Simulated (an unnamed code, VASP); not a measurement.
# Cu2O (Cuprite): VASP beside the unnamed code, part 2 of 2

Aim: how closely do two programs agree when they are given the same cell, functional and k mesh? The cell is taken from a series of runs on this material, whose earlier steps may have relaxed, scaled, displaced or heated it; both programs get it as it stands.

VASP 6.6.1 and the unnamed code.

So far: The structure; VASP: relaxation of cell and atoms, LDA.

## (3) the unnamed code: relaxation of cell and atoms, LDA

Level of this step: the unnamed code beside VASP: Kohn-Sham DFT, plane waves, LDA (unnamed code).

The unnamed code runs on its default PAW (the set named soft_2) files.

The same cell, functional (in two slightly different forms), mesh and smearing now go to the unnamed code, which takes its cutoff from its data sets.

File input.yaml:

```yaml
crystal:
  lattice:
    - [4.1692618771, 0.0, 0.0]
    - [0.0, 4.1692618771, 0.0]
    - [0.0, 0.0, 4.1692618771]
  atoms:
    - { symbol: Cu, position: [0.25, 0.25, 0.25] }
    - { symbol: Cu, position: [0.25, 0.75, 0.75] }
    - { symbol: Cu, position: [0.75, 0.75, 0.25] }
    - { symbol: Cu, position: [0.75, 0.25, 0.75] }
    - { symbol: O, position: [0.0, 0.0, 0.0] }
    - { symbol: O, position: [0.5, 0.5, 0.5] }
kpoints:
  mp_grid: { grid: [6, 6, 6] }
hamiltonian:
  xc: lda
scf:
  occupations: { method: gaussian, width: 0.02 }
output:
  forces: true
  stress: true
  eigenvalues: true
  write_density: true
  write_potential: true
  elf: true
  volumetric_format: npy
relax:
  adjacent_minimum: "off"
  f_tol: 0.005
  max_steps: 80
  cell: { stress_tol: 0.05 }
```

Launch:

```bash
$ dft run input.yaml --threads 8 --pin off --max-ram 14336MiB --backend cpu --events-out ev --progress --plain --runs-dir out
```

Numbers of over 12 decimals in the logs are rounded to 6 here.

Output:

```text
Engine: dft, aarch64-unknown-linux-gnu
Pseudopotentials: kind: paw
Pseudopotential: Cu, paw, valence charge 19, recommended cutoff 420 eV (normal), Cu.paw
Pseudopotential: O, paw, valence charge 6, recommended cutoff 420 eV (normal), O.paw
Functional definition: SPW92
  exchange = slater_x
  correlation = pw_c
Crystal: 6 atoms, lattice volume = 72.473 Å³
Basis set: ecut = 420 eV, 1365 PW (Γ)
Bands: 53, of which v1, the nominal top of the filled ones, is band 44 counted from 1 (43 counted from 0)
Symmetry: 48 space group operations
Space group: Pn-3m (ITA 224), of the structure as read, at distance tolerance 4.2e-5 Å
k-points: 20 of 216
Non-local potential: Cu, projectors of the file, l = 0: 3, l = 1: 2, l = 2: 3, l = 3: 1
Non-local potential: O, projectors of the file, l = 0: 2, l = 1: 2, l = 2: 1
PAW form: soft (Blöchl's): semilocal exchange-correlation on the pseudo side does not see the compensation charge
PAW frozen core: Cu, regenerated for the run's functional, and the local potential with it (the file was generated under x = pbe(κ = 0.804, μ = 0.219515), c = pbe(β = 0.066725))
PAW frozen core: O, regenerated for the run's functional, and the local potential with it (the file was generated under x = pbe(κ = 0.804, μ = 0.219515), c = pbe(β = 0.066725))
PAW one-centre angular grid: Cu, 590 points (default); XC on 64 Gauss nodes
PAW one-centre angular grid: O, 110 points (default); XC on 64 Gauss nodes
Initial density: superposition of atomic densities (neutral atoms: chi_scale 0, normalization atom), corrected by the library's trained network
Initial wavefunctions: pseudopotential atomic-orbital guess
Functional: x = slater, c = lda
SCF iter   1: F=—  HF=-27330.672691 eV  |F-HF|=—  |Δ(HF+E_count)|=         —  Δρ=2.39e-2  dr2=2.46e-1  ethr=1.77e-3  ⟨swp⟩=6.1  Hψ=3676  notcnv=0
preconditioner: auto → Resta (q_TF=auto, 2.818 Å⁻¹)  ε∞=11.0  [insulator: Δε(μ)=0.694 eV  Ē_g=10.340 eV  σ=0.020 eV  W_gap=1.00  n_scr=26 (ndim 8)  ℏωp=32.6 eV  f_vac=0.015  D(μ)=0.00/eV (n_scr^D=0)  ε∞_Penn≈11.0]
SCF iter   2: F=—  HF=-27330.632436 eV  |F-HF|=—  |Δ(HF+E_count)|=   4.03e-2  Δρ=1.12e-2  dr2=5.40e-2  ethr=2.80e-4  ⟨swp⟩=2.3  Hψ=1867  notcnv=0  defer=62
SCF iter   3: F=—  HF=-27330.612412 eV  |F-HF|=—  |Δ(HF+E_count)|=   2.00e-2  Δρ=5.17e-3  dr2=9.41e-3  ethr=6.13e-5  ⟨swp⟩=2.5  Hψ=1912  notcnv=0  defer=62
SCF iter   4: F=—  HF=-27330.610624 eV  |F-HF|=—  |Δ(HF+E_count)|=   1.79e-3  Δρ=1.88e-3  dr2=1.28e-3  ethr=1.07e-5  ⟨swp⟩=2.4  Hψ=1459  notcnv=0  defer=62
SCF iter   5: F=—  HF=-27330.610259 eV  |F-HF|=—  |Δ(HF+E_count)|=   3.65e-4  Δρ=3.31e-4  dr2=5.96e-5  ethr=1.45e-6  ⟨swp⟩=2.5  Hψ=1478  notcnv=0  defer=62
SCF iter   6: F=—  HF=-27330.610271 eV  |F-HF|=—  |Δ(HF+E_count)|=   1.18e-5  Δρ=8.42e-5  dr2=2.37e-6  ethr=6.77e-8  ⟨swp⟩=2.0  Hψ=1496  notcnv=0  defer=62
SCF iter   7: F=—  HF=-27330.610271 eV  |F-HF|=—  |Δ(HF+E_count)|=   1.93e-7  Δρ=3.35e-5  dr2=4.43e-7  ethr=2.69e-9  ⟨swp⟩=1.6  Hψ=1291  notcnv=0  defer=62
SCF iter   8: F=-27330.610271 eV  HF=-27330.610271 eV  |F-HF|=4.27e-9  |Δ(HF+E_count)|=   5.83e-9  Δρ=3.22e-6  dr2=8.11e-9  ethr=1.14e-10  ⟨swp⟩=11.2  Hψ=6702  notcnv=0
SCF 1 converged in 8 iterations: F = -27330.610271 eV  dr2 = 8.11e-9
  greatest PAW one-centre occupation: 1.000 electrons in one spin orbital (limit 2), on the Cu atom at site 3 (counted from 0), in its partial waves of l = 0
relax step   1: F+E_penalty+E_count = -27330.61027108 eV  Δ(F+E_penalty+E_count) = +0.000e0 eV  max|allowed force component| = 3.855e-18 eV/Å  Δτ_max = 0.0000 Å  P = -0.286 GPa  Ω = 72.473 Å³  (8 SCF iters, dr2 threshold 1.00e-7 eV, accepted)
[...]
relax step   2: F+E_penalty+E_count = -27330.61056986 eV  Δ(F+E_penalty+E_count) = -2.988e-4 eV  max|allowed force component| = 3.315e-17 eV/Å  Δτ_max = 0.0000 Å  P = -0.149 GPa  Ω = 72.407 Å³  energy of the carried Pulay correction = +2.093e-4 eV  (4 SCF iters, dr2 threshold 2.05e-7 eV, accepted)
[...]
relax step   3: F+E_penalty+E_count = -27330.61082802 eV  Δ(F+E_penalty+E_count) = -2.582e-4 eV  max|allowed force component| = 2.390e-17 eV/Å  Δτ_max = 0.0000 Å  P = +0.001 GPa  Ω = 72.336 Å³  energy of the carried Pulay correction = +4.348e-4 eV  (6 SCF iters, dr2 threshold 5.52e-8 eV, accepted)
[...]
relax step   4: F+E_penalty+E_count = -27330.61019335 eV  Δ(F+E_penalty+E_count) = +6.347e-4 eV  max|allowed force component| = 2.544e-17 eV/Å  Δτ_max = 0.0000 Å  P = -0.007 GPa  Ω = 72.336 Å³  stress off target by 7.30e-3 GPa  SCF on the basis re-selected at this cell (its energy is not comparable with the rows above)  (5 SCF iters)
basis re-selected at this cell: Δ(F+E_penalty+E_count) = +6.347e-4 eV, ΔP = -0.009 GPa vs the last step (what re-selecting the basis moved, of the pressure what is left beyond the Pulay correction that the steps carried, after the strain that the cell walked since its last selection, with what the two solves' SCF thresholds leave and, on support functions, any second-order correction that the steps lacked; it is no m [...]
SCF converged after 5 iterations
Free energy (F): -27330.610193 eV
Harris-Foulkes:  -27330.610193 eV  (|F-HF|=7.28e-12)
Internal energy: -27330.610193 eV  (E = F + TS)
E sigma→0 (E₀):  -27330.610193 eV
Fermi energy:    12.092014 eV
--- Per-component energies (eV) ---
  E_band       = -1772.309762
  E_kinetic    = 1548.495649
  E_local      = -19278.003742  (includes V_loc(G=0)·N_el)
  E_nonlocal   = 1692.693149
  E_hartree    = 8401.380383
  E_xc         = -496.220100
  E_vxc        = -641.943390  (∫ρ·V_xc dr)
  E_paw        = -6676.177756  (= ΣΔE_a)
  E_vpaw       = -1896.318379  (= ΣTr[D̂ρ^β])
  E_aug_tail   = 0.006124  (compensation charges beyond the density's cutoff)
  E_ewald      = -12524.776385
  E_core_change = 1.992483  (= ΣΔE_core)
  E_smearing   = -0.000000  (= −TS)
  E_closure    = -0.000000  (closes the sum)
  Σ components = -27330.610193   (vs F -27330.610193, Δ=0.00e0)
--- Forces (eV/Å), atoms counted from 1 ---
  atom   1  Cu     0.00000000     0.00000000     0.00000000
  atom   2  Cu    -0.00000000     0.00000000    -0.00000000
  atom   3  Cu    -0.00000000    -0.00000000    -0.00000000
  atom   4  Cu     0.00000000     0.00000000     0.00000000
  atom   5  O      0.00000000    -0.00000000    -0.00000000
  atom   6  O     -0.00000000     0.00000000    -0.00000000
  max |Σ_I F_I| component: 9.25e-18 eV/Å
--- Stress (GPa, compression-positive) ---
       -0.007298      -0.000000      -0.000000
       -0.000000      -0.007298       0.000000
       -0.000000       0.000000      -0.007298
  P = ⅓ Tr σ = -0.0073 GPa (-0.073 kbar)
--- Band table (eV; the first three rows and the last of 20) ---
  k-point 0: bands = [... 40 lower, 10.0240, 11.7383, 11.7383, 11.7383, 12.4451, 12.7034, 12.7034, 19.9957, ... 5 higher]
  k-point 1: bands = [... 40 lower, 9.9970, 10.7173, 11.6608, 11.6608, 12.6885, 13.1881, 13.8088, 19.4967, ... 5 higher]
  k-point 2: bands = [... 40 lower, 10.1946, 10.1946, 11.4517, 11.4517, 13.3471, 14.3516, 14.5748, 17.7793, ... 5 higher]
  k-point 19: bands = [... 40 lower, 10.6579, 11.1141, 11.1141, 11.1141, 14.0496, 14.0496, 14.0496, 16.8212, ... 5 higher]
--- Relaxed structure (3 steps of the walk, 3 accepted, 1 SCFs on fresh bases) ---
  F+E_penalty+E_count = -27330.61019335 eV   max|allowed force component| = 2.544e-17 eV/Å   (the final SCF, on the basis selected at the relaxed cell)
  cell:  # Å, volume = 72.3360 Å³
    - [4.166630, 0, 0]
    - [0, 4.166630, 0.0]
    - [0, 0.0, 4.166630]
  atoms:
    - { symbol: Cu, position: [0.25, 0.25, 0.25] }
    - { symbol: Cu, position: [0.25, 0.750000, 0.750000] }
    - { symbol: Cu, position: [0.750000, 0.750000, 0.25] }
    - { symbol: Cu, position: [0.750000, 0.25, 0.750000] }
    - { symbol: O, position: [0, 0, 0] }
    - { symbol: O, position: [0.5, 0.5, 0.5] }
```

Wall time 2.8 s (8 threads of Arm Neoverse V2, shared host); peak memory 0.49 GiB.

The column dr2 measures how far the density is from self-consistency, as an energy; F and HF (Harris–Foulkes) agree once it is small.

## (4) Differences

Known differences besides the potentials themselves: the two LDA forms differ slightly; the data sets hold 88 valence electrons in the unnamed code (on its default PAW (the set named soft_2) files) and 56 in VASP; the cutoff is 420 eV in the unnamed code and 600 eV in VASP; VASP's log shows a relativistic correction to its local exchange, the unnamed code's none; the unnamed code adds a Pulay correction to the stress that steers its cell, VASP none. Total energies have different zeros and are not compared.

Compared:

```
                                         quantity  unnamed  VASP  difference
                                      volume (Å³)   72.34  72.93     -0.81 %
edge a after relaxation, in the typed setting (Å)   4.167  4.178     -0.27 %
```

## (5) What came out

```yaml
difference_in_volume_relaxation_of_cell_and_atoms_lda: -0.81 %
```

What this shows: The difference in volume is -0.81 % (relaxation of cell and atoms, LDA), within the 1.2 % picked in this series as the mark of a large difference, as far as the stopping tolerances let one tell. The data sets hold unlike numbers of valence electrons (88 in the unnamed code and 56 in VASP), so part of the differences may come from the potentials. Such differences can come from data sets, numerical settings and the points named under the comparisons, not from the functional's error against experiment.

[Lines on the potential files, build, host, timing and source positions are cut from VASP's logs without a mark.]

[Logs are printed without paths, hosts, clocks, repeated set-up lines and the standing remarks that a program may print on its own settings, such as how far it seeks lower states.]

[Hosts, paths, dates, database ids (printed as entryN), source tags and the programs' standing remarks are cut or masked in the printed files.]

[VASP runs that did not converge can be left out without a line of their own.]
